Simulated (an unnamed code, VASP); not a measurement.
# Cross-check of Ga37N36 (start site: Ga_i (6-fold void)) between VASP and the unnamed code

Wanted: the spread between two codes on one cell, functional and k mesh. The cell is taken from a series of runs on this material, whose earlier steps may have relaxed, scaled, displaced or heated it; both programs get it as it stands.

Main program and level: unnamed code; plane waves, with VASP 6.6.1 beside it; r2SCAN.

### Step 1. Starting point

The cell holds 73 atoms: 37 Ga and 36 N. Cell: a = 9.549 Å, b = 9.549 Å, c = 10.367 Å, α = 90.0°, β = 90.0°, γ = 120.0°. It derives from GaN (GaN (P6_3mc)). Nearest the centre at fractional (0.721, 0.776, 0.344): Ga37 at 0.83 Å, N58 at 1.81 Å, Ga21 at 1.97 Å, N71 at 2.12 Å, Ga33 at 2.14 Å, Ga34 at 2.22 Å, N70 at 2.27 Å, N54 at 2.84 Å. The cell carries charge +1.

As a file:

```xyz
73
Lattice="9.5493 0.0000 0.0000 -4.7746 8.2699 0.0000 0.0000 0.0000 10.3672" Properties=species:S:1:pos:R:3 pbc="T T T"
Ga    1.5569    0.8979    2.5780
Ga    0.0082    1.8616    5.1725
Ga    1.5940    0.9443    7.7796
Ga   -0.0054    1.8620    0.0059
Ga   -0.0061    3.6839    2.5733
Ga   -1.5836    4.6164    5.1709
Ga   -0.0064    3.6846    7.7813
Ga   -1.5896    4.6052    0.0065
Ga   -1.6378    6.4313    2.5770
Ga   -3.1648    7.3790    5.2444
Ga   -1.5775    6.4393    7.7805
Ga   -3.1846    7.3693   10.2847
Ga    4.7632    0.9242    2.5758
Ga    3.1776    1.8345    5.1670
Ga    4.7780    0.9319    7.7584
Ga    3.1682    1.8267   10.3557
Ga    3.1937    3.6447    2.4580
Ga    1.5262    4.5741    5.2315
Ga    3.1460    3.6438    7.7938
Ga    1.5704    4.5995   10.3422
Ga    1.5592    6.4755    2.4533
Ga   -0.0186    7.3725    5.1654
Ga    1.5362    6.4334    7.7939
Ga   -0.0317    7.3701   10.3560
Ga    7.9487    0.9227    2.5481
Ga    6.3644    1.8551    5.1509
Ga    7.9531    1.0135    7.8116
Ga    6.3536    1.8488    0.0216
Ga    6.3546    3.6830    2.5486
Ga    4.9164    4.4605    5.4532
Ga    6.4353    3.6426    7.8106
Ga    4.7791    4.5409   10.1832
Ga    4.6948    6.3927    2.0551
Ga    3.1253    7.5709    5.4526
Ga    4.7865    6.4514    7.7009
Ga    3.1240    7.4102   10.1853
Ga    3.5612    5.7486    3.8930
N     1.5843    0.9237    4.5337
N    -0.0078    1.8496    1.9547
N     1.5728    0.9422    9.7199
N     0.0058    1.8576    7.1172
N    -0.0058    3.6897    4.5256
N    -1.5960    4.5999    1.9558
N    -0.0123    3.6876    9.7200
N    -1.5813    4.6086    7.1152
N    -1.6056    6.4498    4.5302
N    -3.2127    7.3471    1.8968
N    -1.5964    6.4322    9.7214
N    -3.1335    7.3897    7.1954
N     4.7731    0.9343    4.5267
N     3.1547    1.8018    1.9421
N     4.7693    0.9330    9.7125
N     3.1820    1.8429    7.1083
N     3.2196    3.7456    4.5509
N     1.5727    4.5955    1.9241
N     3.1321    3.6516    9.7124
N     1.5879    4.6042    7.1424
N     1.6609    6.4540    4.5435
N    -0.0556    7.3622    1.9432
N     1.5311    6.4262    9.7129
N    -0.0057    7.3643    7.1064
N     7.9647    0.9514    4.5249
N     6.3520    1.8412    1.9676
N     7.9502    1.0009    9.7129
N     6.3622    1.8480    7.0949
N     6.3786    3.6927    4.5252
N     4.8087    4.4566    1.7237
N     6.4169    3.6561    9.7126
N     4.7929    4.5230    7.3204
N     4.7293    6.4252    5.2269
N     3.0760    7.4666    1.7259
N     4.7543    6.4392    9.7007
N     3.1203    7.4213    7.3191
```

### Step 2. The unnamed code: single point, r2SCAN

The unnamed code runs on its default PAW (the set named soft_2) files.

A single point takes one fixed geometry, so differences don't come from the geometry; what else differs is listed under the comparison.

input.yaml

```yaml
crystal:
  checkpoint: "../qp1.relax.run"
  host: checkpoint
total_charge: 1
basis:
  ecutwfc: 500
  xc_grid: 2
hamiltonian:
  xc: r2scan
kpoints:
  mp_grid: { grid: [2, 2, 2], shift: [0.5, 0.5, 0.5] }
scf:
  occupations: { method: fixed }
  max_iter: 60
output:
  forces: true
  charged_corrections:
    epsilon: [5.84, 5.84, 6.02]
    static_epsilon: [10.1, 10.1, 11.18]
    defect_position: [0.72109, 0.775513, 0.34375]
  eigenvalues: true
  eigenstates: { localisation: true }
checkpoint:
  read: "../qp1.relax.run"
  write: "../qp1.semi.run"
  compress: false
  write_wavefunctions: false
  write_every: 100000
```

On the command line:

```sh
> dft run input.yaml --threads 32 --pin off --max-ram 84787MiB --backend cuda --events-out ev --progress --plain --runs-dir out --max-vram 78GiB
```

Numbers of over 12 decimals in the logs are rounded to 6 here.

Log:

```text
crystal.checkpoint: the structure is that of <dir>, a `relax` run, at its step 13: its result, under r2scan at a charge of 1 e; 73 atoms read, 0 with a starting moment; crystal.structure_sha256 for this input is
Engine: dft, aarch64-unknown-linux-gnu
Pseudopotentials: kind: paw
Pseudopotential: Ga, paw, valence charge 13, recommended cutoff 500 eV (meta_gga), Ga.paw
Pseudopotential: N, paw, valence charge 5, recommended cutoff 500 eV (meta_gga), N.paw
Functional definition: r2SCAN
  parameter k0 = 0.174
  parameter k1 = 0.065
  parameter a1 = 4.9479
  exchange = r2scan_x(k0 = k0, k1 = k1, a1 = a1)
  correlation = r2scan_c
device memory: the entry about to start is reckoned to put 14.8 GiB on a device that reports 172.3 GiB free (of which the cap on the GPU budget leaves the run 78.0 GiB)
GPU FFT provider: cuFFT
GPU libraries: cuBLAS 13.8.1, cuFFT 12.4.0, cuSOLVER 12.3.2
GPU matrix products: emulated (plane waves: as basis.precision tells), large ones in fixed point in workspaces of 1.00 GiB
Crystal: 73 atoms, lattice volume = 818.710 Å³
Basis set: ecut = 500 eV, 20899 PW (Γ), exchange–correlation on 144×144×160 points (8 copies of the dense FFT grid, shifted against one another)
Bands: 403, of which v1, the nominal top of the filled ones, is band 330 counted from 1 (329 counted from 0)
Symmetry: 1 space group operations
Space group: P1 (ITA 1), of the structure as read, at distance tolerance 9.4e-5 Å
k-points: 4 of 8 (time reversal used)
Non-local potential: Ga, projectors of the file, l = 0: 2, l = 1: 2, l = 2: 3, l = 3: 1
Non-local potential: N, projectors of the file, l = 0: 2, l = 1: 2, l = 2: 1
PAW form: soft (Blöchl's): semilocal exchange-correlation on the pseudo side does not see the compensation charge
PAW frozen core: Ga, regenerated for the run's functional (the file was generated under x = pbe(κ = 0.804, μ = 0.219515), c = pbe(β = 0.066725))
PAW frozen core: N, regenerated for the run's functional (the file was generated under x = pbe(κ = 0.804, μ = 0.219515), c = pbe(β = 0.066725))
PAW one-centre angular grid: Ga, 590 points (default); XC on 160 Gauss nodes
PAW one-centre angular grid: N, 302 points (default); XC on 160 Gauss nodes
Initial density: read from a saved state, or passed on in memory by an earlier SCF of this step, an earlier step, the calling program or the single point that the run made first
Initial wavefunctions: pseudopotential atomic-orbital guess — the wavefunctions supplied were not used: k-point sampling differs
GPU buffer pool allocated for 414720 grid points (all kernels)
GPU transforms: local potential: pruned to the plane-wave sphere, on 72×72×75; band sums: pruned to the plane-wave sphere, on 72×72×80
Functional: x = r2scan, c = r2scan; τ floored in thin density (d = 2e-4 eV/Å³)
iter 1 solved again at ethr=5.04e-6 eV; its pass at ethr=3.10e-3 eV (dr2=3.33e-2 eV) is discarded
SCF iter   1: F=—  HF=-154144.471100 eV  |Δ(HF+E_count)|=         —  Δρ=2.48e-3  dr2=3.04e-2  dr2_τ=2.33e-3  Hψ=7948
preconditioner: auto → Resta (q_TF=auto, 2.632 Å⁻¹)  ε∞=4.6  [insulator: Δε(μ)=1.693 eV  Ē_g=17.535 eV  n_scr=242 (ndim 8)  ℏωp=33.3 eV  f_vac=0.011  ε∞_Penn≈4.6]
SCF iter   2: F=—  HF=-154144.468881 eV  |Δ(HF+E_count)|=   2.22e-3  Δρ=1.24e-3  dr2=5.18e-3  dr2_τ=5.17e-4  Hψ=2653
SCF iter   3: F=—  HF=-154144.470790 eV  |Δ(HF+E_count)|=   1.91e-3  Δρ=4.23e-4  dr2=8.06e-4  dr2_τ=6.46e-5  Hψ=2512
SCF iter   4: F=—  HF=-154144.468852 eV  |Δ(HF+E_count)|=   1.94e-3  Δρ=9.32e-5  dr2=5.67e-5  dr2_τ=2.05e-6  Hψ=2516
SCF iter   5: F=—  HF=-154144.470570 eV  |Δ(HF+E_count)|=   1.72e-3  Δρ=4.66e-5  dr2=1.12e-5  dr2_τ=4.03e-7  Hψ=2660
SCF iter   6: F=—  HF=-154144.470577 eV  |Δ(HF+E_count)|=   6.41e-6  Δρ=8.37e-6  dr2=5.43e-7  dr2_τ=4.82e-8  Hψ=2660
SCF iter   7: F=-154144.470577 eV  HF=-154144.470577 eV  |Δ(HF+E_count)|=   4.06e-8  Δρ=3.44e-6  dr2=8.13e-8  dr2_τ=1.03e-8  Hψ=8642
SCF 1 converged in 7 iterations: F = -154144.470577 eV  dr2 = 8.13e-8
  greatest PAW one-centre occupation: 0.995 electrons in one spin orbital (limit 2), on the Ga atom at site 68 (counted from 0), in its partial waves of l = 2
SCF converged after 7 iterations
Free energy (F): -154144.470577 eV
Harris-Foulkes:  -154144.470577 eV  (|F-HF|=7.81e-8)
Internal energy: -154144.470577 eV  (E = F + TS)
E sigma→0 (E₀):  -154144.470577 eV
Fermi energy:    11.314188 eV
--- Per-component energies (eV) ---
  E_band       = -393.674824
  E_kinetic    = 9027.084704
  E_local      = -71785.316769  (includes V_loc(G=0)·N_el)
  E_nonlocal   = 17578.869352
  E_hartree    = 33216.479216
  E_xc         = -4447.663150
  E_vxc        = -5231.769380  (∫ρ·V_xc dr)
  E_paw        = -78942.870839  (= ΣΔE_a)
  E_vpaw       = -16700.652037  (= ΣTr[D̂ρ^β])
  E_aug_tail   = -0.000892  (compensation charges beyond the density's cutoff)
  E_vtau       = 285.161933  (kinetic-family band-sum trace: ∫τ·v_τ [+ j·A + Jᵃ·Aᵃ] dr)
  E_ewald      = -58765.824289
  E_core_change = -25.227910  (= ΣΔE_core)
  E_smearing   = -0.000000  (= −TS)
  E_closure    = -0.000000  (closes the sum)
  E_deformation_potential = 18.445377  (in the stress; not in F)
  Σ components = -154144.470577   (vs F -154144.470577, Δ=0.00e0)
--- Forces (eV/Å), atoms counted from 1 ---
  atom   1  Ga    -0.00958096     0.00849007     0.00763281
  atom   2  Ga     0.00230952    -0.00734392     0.00878632
  atom   3  N      0.01066118    -0.00477174    -0.04442340
  atom   4  N     -0.00481545     0.01061200     0.01321369
  atom   5  Ga    -0.00052037     0.00466671     0.00994434
  atom   6  Ga     0.00966356     0.00440965    -0.00276311
  [... 67 more lines of this table ...]
  max |Σ_I F_I| component: 5.21e-3 eV/Å
--- Charged-cell corrections in eV (Makov–Payne, q = +1.000 e, ε = [5.840, 5.840, 6.020] of the electrons, [10.100, 10.100, 11.180] with the ions) ---
  F (periodic)     = -154144.470577  (uncorrected; the corrections below are reported, never added to it)
  E_corr1          = +0.370705  (monopole, q²α_M/2ε̄L, of the cell on which ε is isotropic)
  F Makov-Payne    = n/a  (the rows are of the electrons' constant alone; dft place-levels tells what screens the charge)
  no potential alignment in this run, which stands beside a crystal: run the host's input off dft write-host-input, and read the two finished runs by dft place-levels (neither reads a slab, a wire or a sheet, whose cell leaves a vacuum)
--- Band table (eV) ---
  k-point 0: bands = ["-6.9941", "-6.7813", "-6.7118", "-6.6264", "-6.4845", "-6.4626", "-6.3777", "-6.3508", "-6.3082", "-6.2752", "-6.2451", "-6.2273", "-6.2076", "-6.1752", "-6.1588", "-6.1416", "-
  k-point 1: bands = ["-6.9971", "-6.7696", "-6.7119", "-6.6340", "-6.4871", "-6.4651", "-6.3822", "-6.3367", "-6.3113", "-6.2766", "-6.2558", "-6.2209", "-6.2099", "-6.1771", "-6.1615", "-6.1303", "-
  k-point 2: bands = ["-7.1010", "-6.7658", "-6.6665", "-6.5249", "-6.4886", "-6.4120", "-6.3785", "-6.3449", "-6.3212", "-6.2872", "-6.2609", "-6.2552", "-6.1966", "-6.1876", "-6.1663", "-6.1348", "-
  k-point 3: bands = ["-7.1021", "-6.7566", "-6.6741", "-6.5193", "-6.4925", "-6.4214", "-6.3801", "-6.3394", "-6.3191", "-6.2886", "-6.2668", "-6.2464", "-6.2038", "-6.1807", "-6.1625", "-6.1346", "-
```

Elapsed: 3.5 s, on 1 × NVIDIA GB200 (shared by up to 2 runs) with 32 threads of Arm Neoverse V2, shared host; peak memory 1.6 GiB.

### Step 3. VASP: single point, r2SCAN

The same cell, functional and mesh now go to VASP, with its own data sets.

Lines of VASP's logs that name or quote its potential files are left out.

INCAR

```
SYSTEM = Ga37N36
PREC = Accurate
ENCUT = 580
EDIFF = 1E-06
NELM = 120
ISMEAR = 0
SIGMA = 0.01
LREAL = Auto
ALGO = Normal
METAGGA = R2SCAN
LASPH = .TRUE.
NELECT = 660
NBANDS = 384
LORBIT = 11
LWAVE = .FALSE.
LCHARG = .FALSE.
ISIF = 2
ISYM = 0
GGA_COMPAT = .FALSE.
EFERMI = MIDGAP
LMIXTAU = .TRUE.
KPAR = 4
```

POSCAR

```
Ga37N36
1.0
    9.5492592266      0.0000000000      0.0000000000
   -4.7746296133      8.2699010776      0.0000000000
    0.0000000000      0.0000000000     10.3671611136
Ga N
37 36
Direct
    0.2173200000      0.1085700000      0.2486700000
    0.1134100000      0.2251100000      0.4989300000
    0.2240100000      0.1141800000      0.7504100000
    0.1120100000      0.2251500000      0.0005700000
    0.2220900000      0.4454600000      0.2482200000
    0.1132800000      0.5582200000      0.4987800000
    0.2221000000      0.4455400000      0.7505700000
    0.1119700000      0.5568600000      0.0006300000
    0.2173200000      0.7776700000      0.2485700000
    0.1147200000      0.8922700000      0.5058700000
    0.2241200000      0.7786400000      0.7504900000
    0.1120600000      0.8911000000      0.9920500000
    0.5546800000      0.1117500000      0.2484600000
    0.4436700000      0.2218300000      0.4984000000
    0.5567000000      0.1126900000      0.7483600000
    0.4422100000      0.2208800000      0.9988900000
    0.5548100000      0.4407200000      0.2370900000
    0.4363700000      0.5531000000      0.5046200000
    0.5497500000      0.4406100000      0.7517800000
    0.4425400000      0.5561700000      0.9975900000
    0.5547900000      0.7830200000      0.2366400000
    0.4437900000      0.8914800000      0.4982500000
    0.5498400000      0.7779300000      0.7517900000
    0.4422800000      0.8911900000      0.9989200000
    0.8881700000      0.1115700000      0.2457900000
    0.7786400000      0.2243200000      0.4968500000
    0.8941300000      0.1225500000      0.7534900000
    0.7771300000      0.2235600000      0.0020800000
    0.8881300000      0.4453500000      0.2458300000
    0.7845300000      0.5393700000      0.5260100000
    0.8941400000      0.4404700000      0.7534000000
    0.7750100000      0.5490900000      0.9822600000
    0.8781400000      0.7730100000      0.1982300000
    0.7850200000      0.9154800000      0.5259500000
    0.8913000000      0.7801100000      0.7428200000
    0.7751700000      0.8960400000      0.9824600000
    0.7204900000      0.6951200000      0.3755100000
    0.2217500000      0.1116900000      0.4373100000
    0.1110100000      0.2236500000      0.1885500000
    0.2216700000      0.1139300000      0.9375700000
    0.1129200000      0.2246200000      0.6865100000
    0.2224700000      0.4461600000      0.4365300000
    0.1109800000      0.5562200000      0.1886500000
    0.2216700000      0.4459100000      0.9375800000
    0.1130400000      0.5572700000      0.6863200000
    0.2218200000      0.7799100000      0.4369800000
    0.1077700000      0.8884100000      0.1829600000
    0.2217100000      0.7777800000      0.9377100000
    0.1186400000      0.8935600000      0.6940600000
    0.5563200000      0.1129700000      0.4366400000
    0.4393000000      0.2178800000      0.1873300000
    0.5558500000      0.1128200000      0.9368500000
    0.4446400000      0.2228400000      0.6856600000
    0.5636200000      0.4529200000      0.4389700000
    0.4425400000      0.5556900000      0.1856000000
    0.5487700000      0.4415500000      0.9368400000
    0.4446500000      0.5567400000      0.6889400000
    0.5641400000      0.7804200000      0.4382600000
    0.4393000000      0.8902400000      0.1874400000
    0.5488700000      0.7770600000      0.9368900000
    0.4446500000      0.8904900000      0.6854700000
    0.8915800000      0.1150400000      0.4364600000
    0.7765000000      0.2226400000      0.1897900000
    0.8930600000      0.1210300000      0.9368900000
    0.7779800000      0.2234600000      0.6843600000
    0.8912300000      0.4465200000      0.4364900000
    0.7730100000      0.5388900000      0.1662700000
    0.8930300000      0.4421000000      0.9368600000
    0.7753700000      0.5469200000      0.7061100000
    0.8837200000      0.7769400000      0.5041800000
    0.7735500000      0.9028600000      0.1664800000
    0.8871900000      0.7786300000      0.9357100000
    0.7754500000      0.8973900000      0.7059900000
```

KPOINTS

```
Points of the shifted mesh
8
Reciprocal
 0.2500000000  0.2500000000  0.2500000000 1
 0.2500000000  0.2500000000  0.7500000000 1
 0.2500000000  0.7500000000  0.2500000000 1
 0.2500000000  0.7500000000  0.7500000000 1
 0.7500000000  0.2500000000  0.2500000000 1
 0.7500000000  0.2500000000  0.7500000000 1
 0.7500000000  0.7500000000  0.2500000000 1
 0.7500000000  0.7500000000  0.7500000000 1
```

Potentials, in the order of the species: Ga_d and N (PBE family, release 64).

On the command line:

```sh
> mpirun -np 8 vasp_std
```

Log:

```text
[banner, memory and clock lines left out]
running    8 mpi-ranks, on    1 nodes
[...]
|                                                                             |
|           W    W    AA    RRRRR   N    N  II  N    N   GGGG   !!!           |
|           W    W   A  A   R    R  NN   N  II  NN   N  G    G  !!!           |
|           W    W  A    A  R    R  N N  N  II  N N  N  G       !!!           |
|           W WW W  AAAAAA  RRRRR   N  N N  II  N  N N  G  GGG   !            |
|           WW  WW  A    A  R   R   N   NN  II  N   NN  G    G                |
|           W    W  A    A  R    R  N    N  II  N    N   GGGG   !!!           |
|                                                                             |
|     For optimal performance we recommend to set                             |
|       NCORE = 2 up to number-of-cores-per-socket                            |
|     NCORE specifies how many cores store one orbital (NPAR=cpu/NCORE).      |
|     This setting can greatly improve the performance of VASP for DFT.       |
[...]
DAV:   5    -0.977116203497E+03   -0.69210E+02   -0.68467E+02 10552   0.499E+01BRMIX: very serious problems
 the old and the new charge density differ
 old charge density:   661.00000 new  660.00000
BRMIX: very serious problems
 the old and the new charge density differ
 old charge density:   661.00000 new  660.00000
BRMIX: very serious problems
 the old and the new charge density differ
 old charge density:   661.00000 new  660.00000
BRMIX: very serious problems
 the old and the new charge density differ
 old charge density:   661.00000 new  660.00000
    0.435E+01
DAV:   6    -0.855242618064E+03    0.12187E+03   -0.23988E+02  9712   0.583E+01    0.140E+01
DAV:   7    -0.802748854299E+03    0.52494E+02   -0.57149E+01  7064   0.173E+01    0.101E+01
DAV:   8    -0.840138041928E+03   -0.37389E+02   -0.24278E+01  7040   0.370E+01    0.486E+00
DAV:   9    -0.798240168951E+03    0.41898E+02   -0.11083E+01  6728   0.147E+01    0.422E+00
[...]
DAV:  24    -0.799946776102E+03    0.83702E-05   -0.13640E-05  7184   0.222E-02    0.303E-03
DAV:  25    -0.799946772091E+03    0.40113E-05   -0.34481E-06  4768   0.789E-03    0.321E-03
DAV:  26    -0.799946771988E+03    0.10335E-06   -0.11795E-06  3904   0.680E-03
   1 F= -.79994677E+03 E0= -.79994677E+03  d E =0.000000E+00
```

Parts of OUTCAR (step 3):

```text
  FREE ENERGIE OF THE ION-ELECTRON SYSTEM (eV)
  ---------------------------------------------------
  free  energy   TOTEN  =      -799.9467719877 eV

  energy  without entropy=     -799.9467719877  energy(sigma->0) =     -799.94677199

[... 1 further part left out ...]
```

The cell is charged against a uniform background.

The run ends at a pressure of 3.68 GPa, with forces up to 0.13 eV/Å.

### Step 4. Differences

Known differences besides the potentials themselves: VASP keeps PBE cores, the unnamed code makes them for the functional; fixed occupations in the unnamed code, narrow Gaussian smearing in VASP; the cutoff is 500 eV in the unnamed code and 580 eV in VASP (PREC = Accurate, projectors in real space). Total energies have different zeros and are not compared.

Both answers:

```
              quantity  unnamed  VASP  difference
gap on the k mesh (eV)   1.711  1.699      +0.012
```

Forces on 8 of the 73 atoms, those with the largest forces and the largest differences (eV/Å; atoms numbered as in POSCAR):

```
atom         unnamed x, y, z            VASP x, y, z
Ga17  -0.019, -0.027, -0.006   -0.017, -0.011, 0.043
Ga21    -0.016, 0.003, 0.006   -0.001, -0.005, 0.058
Ga33    0.028, 0.048, -0.056    0.010, 0.040, -0.041
Ga37   -0.082, -0.038, 0.023  -0.098, -0.052, -0.071
 N38   0.011, -0.005, -0.044   0.007, -0.008, -0.058
 N54    0.018, 0.063, -0.079    0.022, 0.039, -0.082
 N70    0.010, -0.016, 0.084     0.040, 0.000, 0.120
 N73    -0.036, 0.017, 0.038    -0.037, 0.005, 0.076
```

The forces differ by 13 meV/Å r.m.s., which is 58.9 % of the r.m.s. force of 0.021 eV/Å (both taken over all components). A gap on the mesh is an upper bound, since the band edges may lie between its points. The cell carries a charge of +1 e against a uniform background, so its pressure also hangs on how the neutralising background is counted, and in a defect's cell a gap may be the spacing between its levels.

### Step 5. Outcome

* r.m.s. force difference (single point, r2SCAN): 13 meV/Å

**Reading.** The r.m.s. force difference is 13 meV/Å (single point, r2SCAN), at about the 12 meV/Å picked in this series as the mark of a large difference. What causes the difference of the single point, r2SCAN pair stays open here. How closely two codes agree says nothing of how well the functional describes the real material.

[Lines on the potential files, build, host, timing and source positions are cut from VASP's logs without a mark.]

[Logs are printed without paths, hosts, clocks, repeated set-up lines and the standing remarks that a program may print on its own settings, such as how far it seeks lower states.]

[Hosts, paths, dates, database ids (printed as entryN), source tags and the programs' standing remarks are cut or masked in the printed files.]

[VASP runs that did not converge can be left out without a line of their own.]
